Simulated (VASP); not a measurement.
# CsLuS2 in VASP: notebook

The runs below take CsLuS2 through single point, with PBEsol.

All numbers are computed with VASP 6.6.1; they aren't measurements. Logs are shortened: lines on timing, memory, paths and dates and some standing lists are left out, and cuts for length are marked.

**1. The cell of the first run**

The structure is trigonal, space group R-3m (No. 166). The conventional cell has a = 3.951 Å, b = 3.951 Å, c = 23.841 Å, α = 90.00°, β = 90.00°, γ = 120.00°. Within 4.6 Å of Cs (site symmetry -3m) lie 6 S at 3.41 Å and 6 Cs at 3.95 Å and 6 Lu at 4.58 Å. Lu (site symmetry -3m) has 6 S at 2.70 Å within 3.6 Å. Within 3.7 Å of S (site symmetry 3m) lie 3 Lu at 2.70 Å and 3 Cs at 3.41 Å and 3 S at 3.67 Å.

**2. Single point, PBEsol (z stretched by +0.5 %, x and y held)**

Contents of INCAR:

```
PREC = Accurate
ENCUT = 520
EDIFF = 1E-6
ISMEAR = 0
SIGMA = 0.01
LREAL = False
LASPH = True
NELM = 80
ALGO = Normal
ISIF = 2
LWAVE = False
LCHARG = False
GGA = PS
NBANDS = 31
```

Contents of KPOINTS:

```
regular mesh
0
Gamma
  6 6 6
```

Contents of POSCAR:

```
CsLuS2
1.0
    1.9755569384      1.1405883302      7.9470043990
   -1.9755569384      1.1405883302      7.9470043990
    0.0000000000     -2.2811766603      7.9470043990
Cs Lu S
1 1 2
Direct
    0.0000000000      0.0000000000      0.0000000000
    0.5000000000      0.5000000000      0.5000000000
    0.7731142174      0.7731142174      0.7731142174
    0.2268857826      0.2268857826      0.2268857826
```

Potentials or basis: VASP PAW PBE potentials, release 64 (Cs_sv, Lu, S).

Run with:

```sh
$ cat potpaw_PBE.64/Cs_sv/POTCAR potpaw_PBE.64/Lu/POTCAR potpaw_PBE.64/S/POTCAR > POTCAR
$ mpirun -np 1 vasp_std > vasp.out
```

OUTCAR:

```text
PREC = Accurate
   ENCUT = 520
   EDIFF = 1E-6
   ISMEAR = 0
   LREAL = False
   LASPH = True
   NELM = 80
   ISIF = 2
   GGA = PS

 ion  position               nearest neighbor table
   1  0.000  0.000  0.000-
   2  0.500  0.500  0.500-   4 2.70   3 2.70   4 2.70   4 2.70   3 2.70   3 2.70
   3  0.773  0.773  0.773-   2 2.70   2 2.70   2 2.70
   4  0.227  0.227  0.227-   2 2.70   2 2.70   2 2.70

  LATTYP: Found a trigonal (rhomboedric) cell.
 ALAT       =     8.2679287535
 COS(alpha) =     0.8858132672

  Lattice vectors:

 A1 = (   1.9755569384,   1.1405883302,   7.9470043990)
 A2 = (  -1.9755569384,   1.1405883302,   7.9470043990)
 A3 = (   0.0000000000,  -2.2811766603,   7.9470043990)

Analysis of symmetry for initial positions (statically):
=====================================================================
 Subroutine PRICEL returns:
 Original cell was already a primitive cell.

 Routine SETGRP: Setting up the symmetry group for a
 trigonal (rhombohedral) supercell.

 Subroutine GETGRP returns: Found 12 space group operations
 (whereof 12 operations were pure point group operations)
 out of a pool of 12 trial point group operations.

The static configuration has the point symmetry D_3d.

Analysis of symmetry for dynamics (positions and initial velocities):
=====================================================================
 Subroutine PRICEL returns:
 Original cell was already a primitive cell.

 Routine SETGRP: Setting up the symmetry group for a
 trigonal (rhombohedral) supercell.

 Subroutine GETGRP returns: Found 12 space group operations
 (whereof 12 operations were pure point group operations)
 out of a pool of 12 trial point group operations.

The dynamic configuration has the point symmetry D_3d.

 Subroutine INISYM returns: Found 12 space group operations
 (whereof 12 operations are pure point group operations),
 and found     1 'primitive' translations

----------------------------------------------------------------------------------------

                                     Primitive cell

  volume of cell :     107.4418

  direct lattice vectors                    reciprocal lattice vectors
     1.975556938  1.140588330  7.947004399     0.253093186  0.146123419  0.041944526
    -1.975556938  1.140588330  7.947004399    -0.253093186  0.146123419  0.041944526
     0.000000000 -2.281176660  7.947004399     0.000000000 -0.292246838  0.041944526

  length of vectors
     8.267928754  8.267928754  8.267928754     0.295241524  0.295241524  0.295241524

  position of ions in fractional coordinates (direct lattice)
     0.000000000  0.000000000  0.000000000
     0.500000000  0.500000000  0.500000000
     0.773114217  0.773114217  0.773114217
     0.226885783  0.226885783  0.226885783

  ion indices of the primitive-cell ions
   primitive index   ion index
                 1           1
                 2           2
                 3           3
                 4           4

----------------------------------------------------------------------------------------

 KPOINTS: regular mesh

Automatic generation of k-mesh.
 Grid dimensions read from file:
 generate k-points for:    6    6    6

 Generating k-lattice:

  Cartesian coordinates                     Fractional coordinates (reciprocal lattice)
     0.042182198  0.024353903  0.006990754     0.166666667  0.000000000  0.000000000
    -0.042182198  0.024353903  0.006990754     0.000000000  0.166666667  0.000000000
     0.000000000 -0.048707806  0.006990754     0.000000000  0.000000000  0.166666667

  Length of vectors
     0.049206921  0.049206921  0.049206921

  Shift w.r.t. Gamma in fractional coordinates (k-lattice)
     0.000000000  0.000000000  0.000000000

 Subroutine IBZKPT returns following result:
 ===========================================

 Found     32 irreducible k-points:

 Following reciprocal coordinates:
            Coordinates               Weight
  0.000000  0.000000  0.000000      1.000000
  0.166667  0.000000  0.000000      6.000000
  0.333333 -0.000000  0.000000      6.000000
  0.500000  0.000000  0.000000      3.000000
  0.166667  0.166667  0.000000      6.000000
  0.333333  0.166667  0.000000     12.000000
[... 16 lines left out ...]
  0.500000  0.500000  0.166667      6.000000
 -0.333333  0.500000  0.166667     12.000000
 [... further k-points ...]
   k-points           NKPTS =     32   k-points in BZ     NKDIM =     32   number of bands    NBANDS=     31
   number of dos      NEDOS =    301   number of ions     NIONS =      4
   total plane-waves  NPLWV = 262144
   dimension x,y,z NGX =    64 NGY =   64 NGZ =   64
   dimension x,y,z NGXF=   128 NGYF=  128 NGZF=  128
   ions per type =               1   1   2
   NGX,Y,Z   is equivalent  to a cutoff of  12.87, 12.87, 12.87 a.u.
   NGXF,Y,Z  is equivalent  to a cutoff of  25.74, 25.74, 25.74 a.u.
 SYSTEM =  unknown system
   PREC   = accura    normal or accurate (medium, high low for compatibility)
   ISTART =      0    job   : 0-new  1-cont  2-samecut
   ICHARG =      2    charge: 1-file 2-atom 10-const
   ISPIN  =      1    spin polarized calculation?
   LNONCOLLINEAR =      F non collinear calculations
   LSORBIT =      F    spin-orbit coupling
   LASPH  =      T    aspherical Exc in radial PAW
   ENCUT  =  520.0 eV  38.22 Ry    6.18 a.u.  15.37 15.37 15.37*2*pi/ulx,y,z
   NELM   =     80;   NELMIN=  2; NELMDL= -5     # of ELM steps
   EDIFF  = 0.1E-05   stopping-criterion for ELM
   LREAL  =      F    real-space projection
   EDIFFG = 0.1E-04   stopping-criterion for IOM
   NSW    =      0    number of steps for IOM
   IBRION =     -1    ionic relax: 0-MD 1-quasi-New 2-CG
   NFREE  =      0    steps in history (QN), initial steepest desc. (CG)
   ISIF   =      2    stress and relaxation
   ISYM   =      2    0-nonsym 1-usesym 2-fastsym
   POTIM  = 0.5000    time-step for ionic-motion
   TEBEG  =    0.0;   TEEND  =   0.0 temperature during run
   PSTRESS=    0.0 pullay stress
   NELECT =      46.0000    total number of electrons
   NUPDOWN=      -1.0000    fix difference up-down
   EMIN   =  10.00;   EMAX   =-10.00  energy-range for DOS
   EFERMI =   0.00;   METHOD = LEGACY
   ISMEAR =     0;   SIGMA  =   0.01  broadening in eV -4-tet -1-fermi 0-gaus
   EFERMI_NEDOS =   21; number of points for ismear=-14 and -15
   IALGO  =     38    algorithm
   IMIX   =      4    mixing-type and parameters
     AMIX     =   0.40;   BMIX     =  1.00
     AMIX_MAG =   1.60;   BMIX_MAG =  1.00
  volume/ion in A,a.u.               =      26.86       181.26
  Fermi-wavevector in a.u.,A,eV,Ry     =   1.233871  2.331678 20.714018  1.522437
  Thomas-Fermi vector in A             =   2.368584
   LORBIT       =      0    0 simple, 1 ext, 2 COOP (PROOUT), +10 PAW based schemes
   GGA     = PS    functional components
   LHFCALC =     F    Hartree Fock is set to
   AEXX    =    0.0000 exact exchange contribution
   IVDW    =     0    specifies the selected vdW correction
   LEPSILON=     F    determine dielectric tensor
   LRPA    =     F    only Hartree local field effects (RPA)
 non-spin polarized calculation
 Gauss-broadening in eV      SIGMA  =   0.01
  energy-cutoff  :      520.00
  volume of cell :      107.44
 maximum number of plane-waves:      2922
 NGX is ok and might be reduce to    64
   NGX = 31   NGY = 31   NGZ = 31

 number of electron      45.9999996 magnetization

 Free energy of the ion-electron system (eV)
  ---------------------------------------------------
  ext. energy  EPLUGINS =         0.00000000
  ---------------------------------------------------
  free energy    TOTEN  =       -21.98756603 eV

  energy without entropy =      -21.98756603  energy(sigma->0) =      -21.98756603

 E-fermi :   2.4863     XC(G=0):  -9.7157

 val. band max:        2.4155762657   @ k =   0.0000   0.0000   0.0000
 cond. band min:       4.2346018055   @ k =   0.5000   0.5000   0.0000
 fundamental gap:      1.8190255399
 Fermi energy:         2.4862589717

 k-point     1 :       0.0000    0.0000    0.0000
  band No.  band energies     occupation
      1     -52.5157      2.00000
      2     -23.2582      2.00000
      3     -23.1418      2.00000
      4     -23.1418      2.00000
      5     -18.8993      2.00000
      6      -9.3664      2.00000
[... 23 lines left out ...]
     30       7.8328      0.00000
     31       8.1874      0.00000

 k-point     2 :       0.1667    0.0000    0.0000
  band No.  band energies     occupation
      1     -52.5149      2.00000
      2     -23.2512      2.00000
      3     -23.1759      2.00000
      4     -23.1492      2.00000
      5     -18.8424      2.00000
      6      -9.1850      2.00000
[... 23 lines left out ...]
     30       8.0783      0.00000
     31       8.9495      0.00000

 k-point     3 :       0.3333   -0.0000    0.0000
  band No.  band energies     occupation
      1     -52.5133      2.00000
      2     -23.2454      2.00000
      3     -23.2347      2.00000
      4     -23.1639      2.00000
      5     -18.7246      2.00000
      6      -8.8243      2.00000
[... 23 lines left out ...]
     30       8.9068      0.00000
     31       9.1489      0.00000

 k-point     4 :       0.5000    0.0000    0.0000
  band No.  band energies     occupation
      1     -52.5126      2.00000
      2     -23.2769      2.00000
      3     -23.2292      2.00000
      4     -23.1712      2.00000
      5     -18.6635      2.00000
      6      -8.7554      2.00000
[... 635 lines left out ...]
     30       8.9383      0.00000
     31       9.0047      0.00000

 k-point    23 :       0.5000    0.5000    0.1667
  band No.  band energies     occupation
      1     -52.5133      2.00000
      2     -23.2455      2.00000
      3     -23.2347      2.00000
      4     -23.1639      2.00000
      5     -18.7246      2.00000
      6      -8.8574      2.00000
[... 23 lines left out ...]
     30       8.5591      0.00000
     31       9.0394      0.00000

 k-point    24 :      -0.3333    0.5000    0.1667
  band No.  band energies     occupation
      1     -52.5126      2.00000
      2     -23.2590      2.00000
      3     -23.2297      2.00000
      4     -23.1891      2.00000
      5     -18.6639      2.00000
      6      -8.6012      2.00000
[... 23 lines left out ...]
     30       8.9145      0.00000
     31       9.0713      0.00000

 [... further k-points ...]

------------------------ aborting loop because EDIFF is reached ----------------------------------------

  FORCE on cell =-STRESS in cart. coord.  units (eV):
  Direction    XX          YY          ZZ          XY          YZ          ZX
  --------------------------------------------------------------------------------------
  -------------------------------------------------------------------------------------
  Total        0.0753698      0.0753698     -0.2030082      0.0000000     -0.0000000      0.0000000
  in kB        1.1239189      1.1239189     -3.0272684      0.0000000     -0.0000000      0.0000000
  external PRESSURE =      -0.2598102 kB  Pullay stress =       0.0000000 kB

 VOLUME and BASIS-vectors are now :
 -----------------------------------------------------------------------------
  energy-cutoff  :      520.00
  volume of cell :      107.44
      direct lattice vectors                 reciprocal lattice vectors
     1.975556938  1.140588330  7.947004399     0.253093186  0.146123419  0.041944526
    -1.975556938  1.140588330  7.947004399    -0.253093186  0.146123419  0.041944526
     0.000000000 -2.281176660  7.947004399     0.000000000 -0.292246838  0.041944526

 POSITION                                       TOTAL-FORCE (eV/Angst)
 -----------------------------------------------------------------------------------
      0.00000      0.00000      0.00000         0.000000     -0.000000     -0.000000
      0.00000      0.00000     11.92051        -0.000000     -0.000000     -0.000000
      0.00000      0.00000     18.43183        -0.000000     -0.000000     -0.017422
      0.00000      0.00000      5.40919        -0.000000      0.000000      0.017422
 -----------------------------------------------------------------------------------
    total drift:                                0.000000      0.000000      0.000000

  FREE ENERGIE OF THE ION-ELECTRON SYSTEM (eV)
  ---------------------------------------------------
  free  energy   TOTEN  =       -21.9875660265 eV

  energy  without entropy=      -21.9875660265  energy(sigma->0) =      -21.98756603
```

Wall time 12 min (1 thread of Oxide Virtual Turin-like, shared host); peak memory 0.6 GiB.

Results:

```yaml
Free_energy: -21.9876 eV
Pressure: 0.0 GPa
Largest_force: 0.017 eV/Å
Band_gap_on_the_k_mesh: 1.82 eV (least direct gap 2.56 eV)
```

Forces in eV/Å, atoms in the order of the input:
```
Cs   0.000  0.000  0.000
Lu   0.000  0.000  0.000
S    0.000  0.000 -0.017
S    0.000  0.000  0.017
```

Stress tensor (GPa, compression positive):
```
 0.11  0.00  0.00
 0.00  0.11  0.00
 0.00  0.00 -0.30
```

Caveat: the cell differs from its parent crystal (z stretched by +0.5 %, x and y held); the PAW data sets were made with another functional, which shifts forces and pressure a little; spin-orbit coupling is left out, which moves the levels of the heavy elements.

**3. Single point, PBEsol**

This run uses another cell than the first one, of 27.13 Å³/atom.

Contents of INCAR:

```
SYSTEM = CsLuS2
PREC = Accurate
ENCUT = 520
EDIFF = 1E-7
ISMEAR = 0
SIGMA = 0.01
LREAL = .FALSE.
LASPH = .TRUE.
NELM = 60
ALGO = Normal
ISIF = 2
LWAVE = .FALSE.
LCHARG = .FALSE.
GGA = PS
NBANDS = 31
```

Contents of KPOINTS:

```
regular mesh
0
G
  6 6 6
  0 0 0
```

Contents of POSCAR:

```
CsLuS2
1.0
    1.9854347230      1.1462912718      7.9470043990
   -1.9854347230      1.1462912718      7.9470043990
    0.0000000000     -2.2925825436      7.9470043990
Cs Lu S
1 1 2
Direct
    0.0000000000      0.0000000000      0.0000000000
    0.5000000000      0.5000000000      0.5000000000
    0.7733406411      0.7733406411      0.7733406411
    0.2266593589      0.2266593589      0.2266593589
```

Potentials or basis: VASP PAW PBE potentials, release 64 (Cs_sv, Lu, S).

Run with:

```sh
$ cat potpaw_PBE.64/Cs_sv/POTCAR potpaw_PBE.64/Lu/POTCAR potpaw_PBE.64/S/POTCAR > POTCAR
$ mpirun -np 1 vasp_std > vasp.out
```

Wall time 14 min (1 thread of Oxide Virtual Turin-like, shared host); peak memory 0.61 GiB.

The run converged. Its results:

```yaml
Free_energy: -21.9864 eV
Pressure: -0.5 GPa
Largest_force: 0.017 eV/Å
Band_gap_on_the_k_mesh: 1.86 eV (least direct gap 2.57 eV)
```

Forces in eV/Å, atoms in the order of the input:
```
Cs   0.000  0.000  0.000
Lu   0.000  0.000  0.000
S    0.000  0.000 -0.017
S    0.000  0.000  0.017
```

Stress tensor (GPa, compression positive):
```
-0.48  0.00  0.00
 0.00 -0.48  0.00
 0.00  0.00 -0.59
```

Levels at points of the mesh, in eV from the valence-band top:
```csv
k point,band 20,band 21,band 22,band 23,band 24,band 25,band 26,band 27
"(0.00, 0.00, 0.00)",-1.78,-0.11,0.00,0.00,2.70,3.56,3.63,3.63
"(0.50, 0.00, 0.00)",-1.47,-1.30,-1.28,-0.97,2.61,3.00,4.99,5.20
"(0.50, 0.50, 0.00)",-1.87,-1.60,-0.82,-0.71,1.86,4.01,5.02,5.52
"(0.50, 0.50, 0.50)",-1.74,-0.94,-0.10,-0.10,3.11,3.67,3.72,3.72
```

Caveat: the PAW data sets were made with another functional, which shifts forces and pressure a little; spin-orbit coupling is left out, which moves the levels of the heavy elements. A k mesh can miss the band edges.

[end of part 1 of 2]
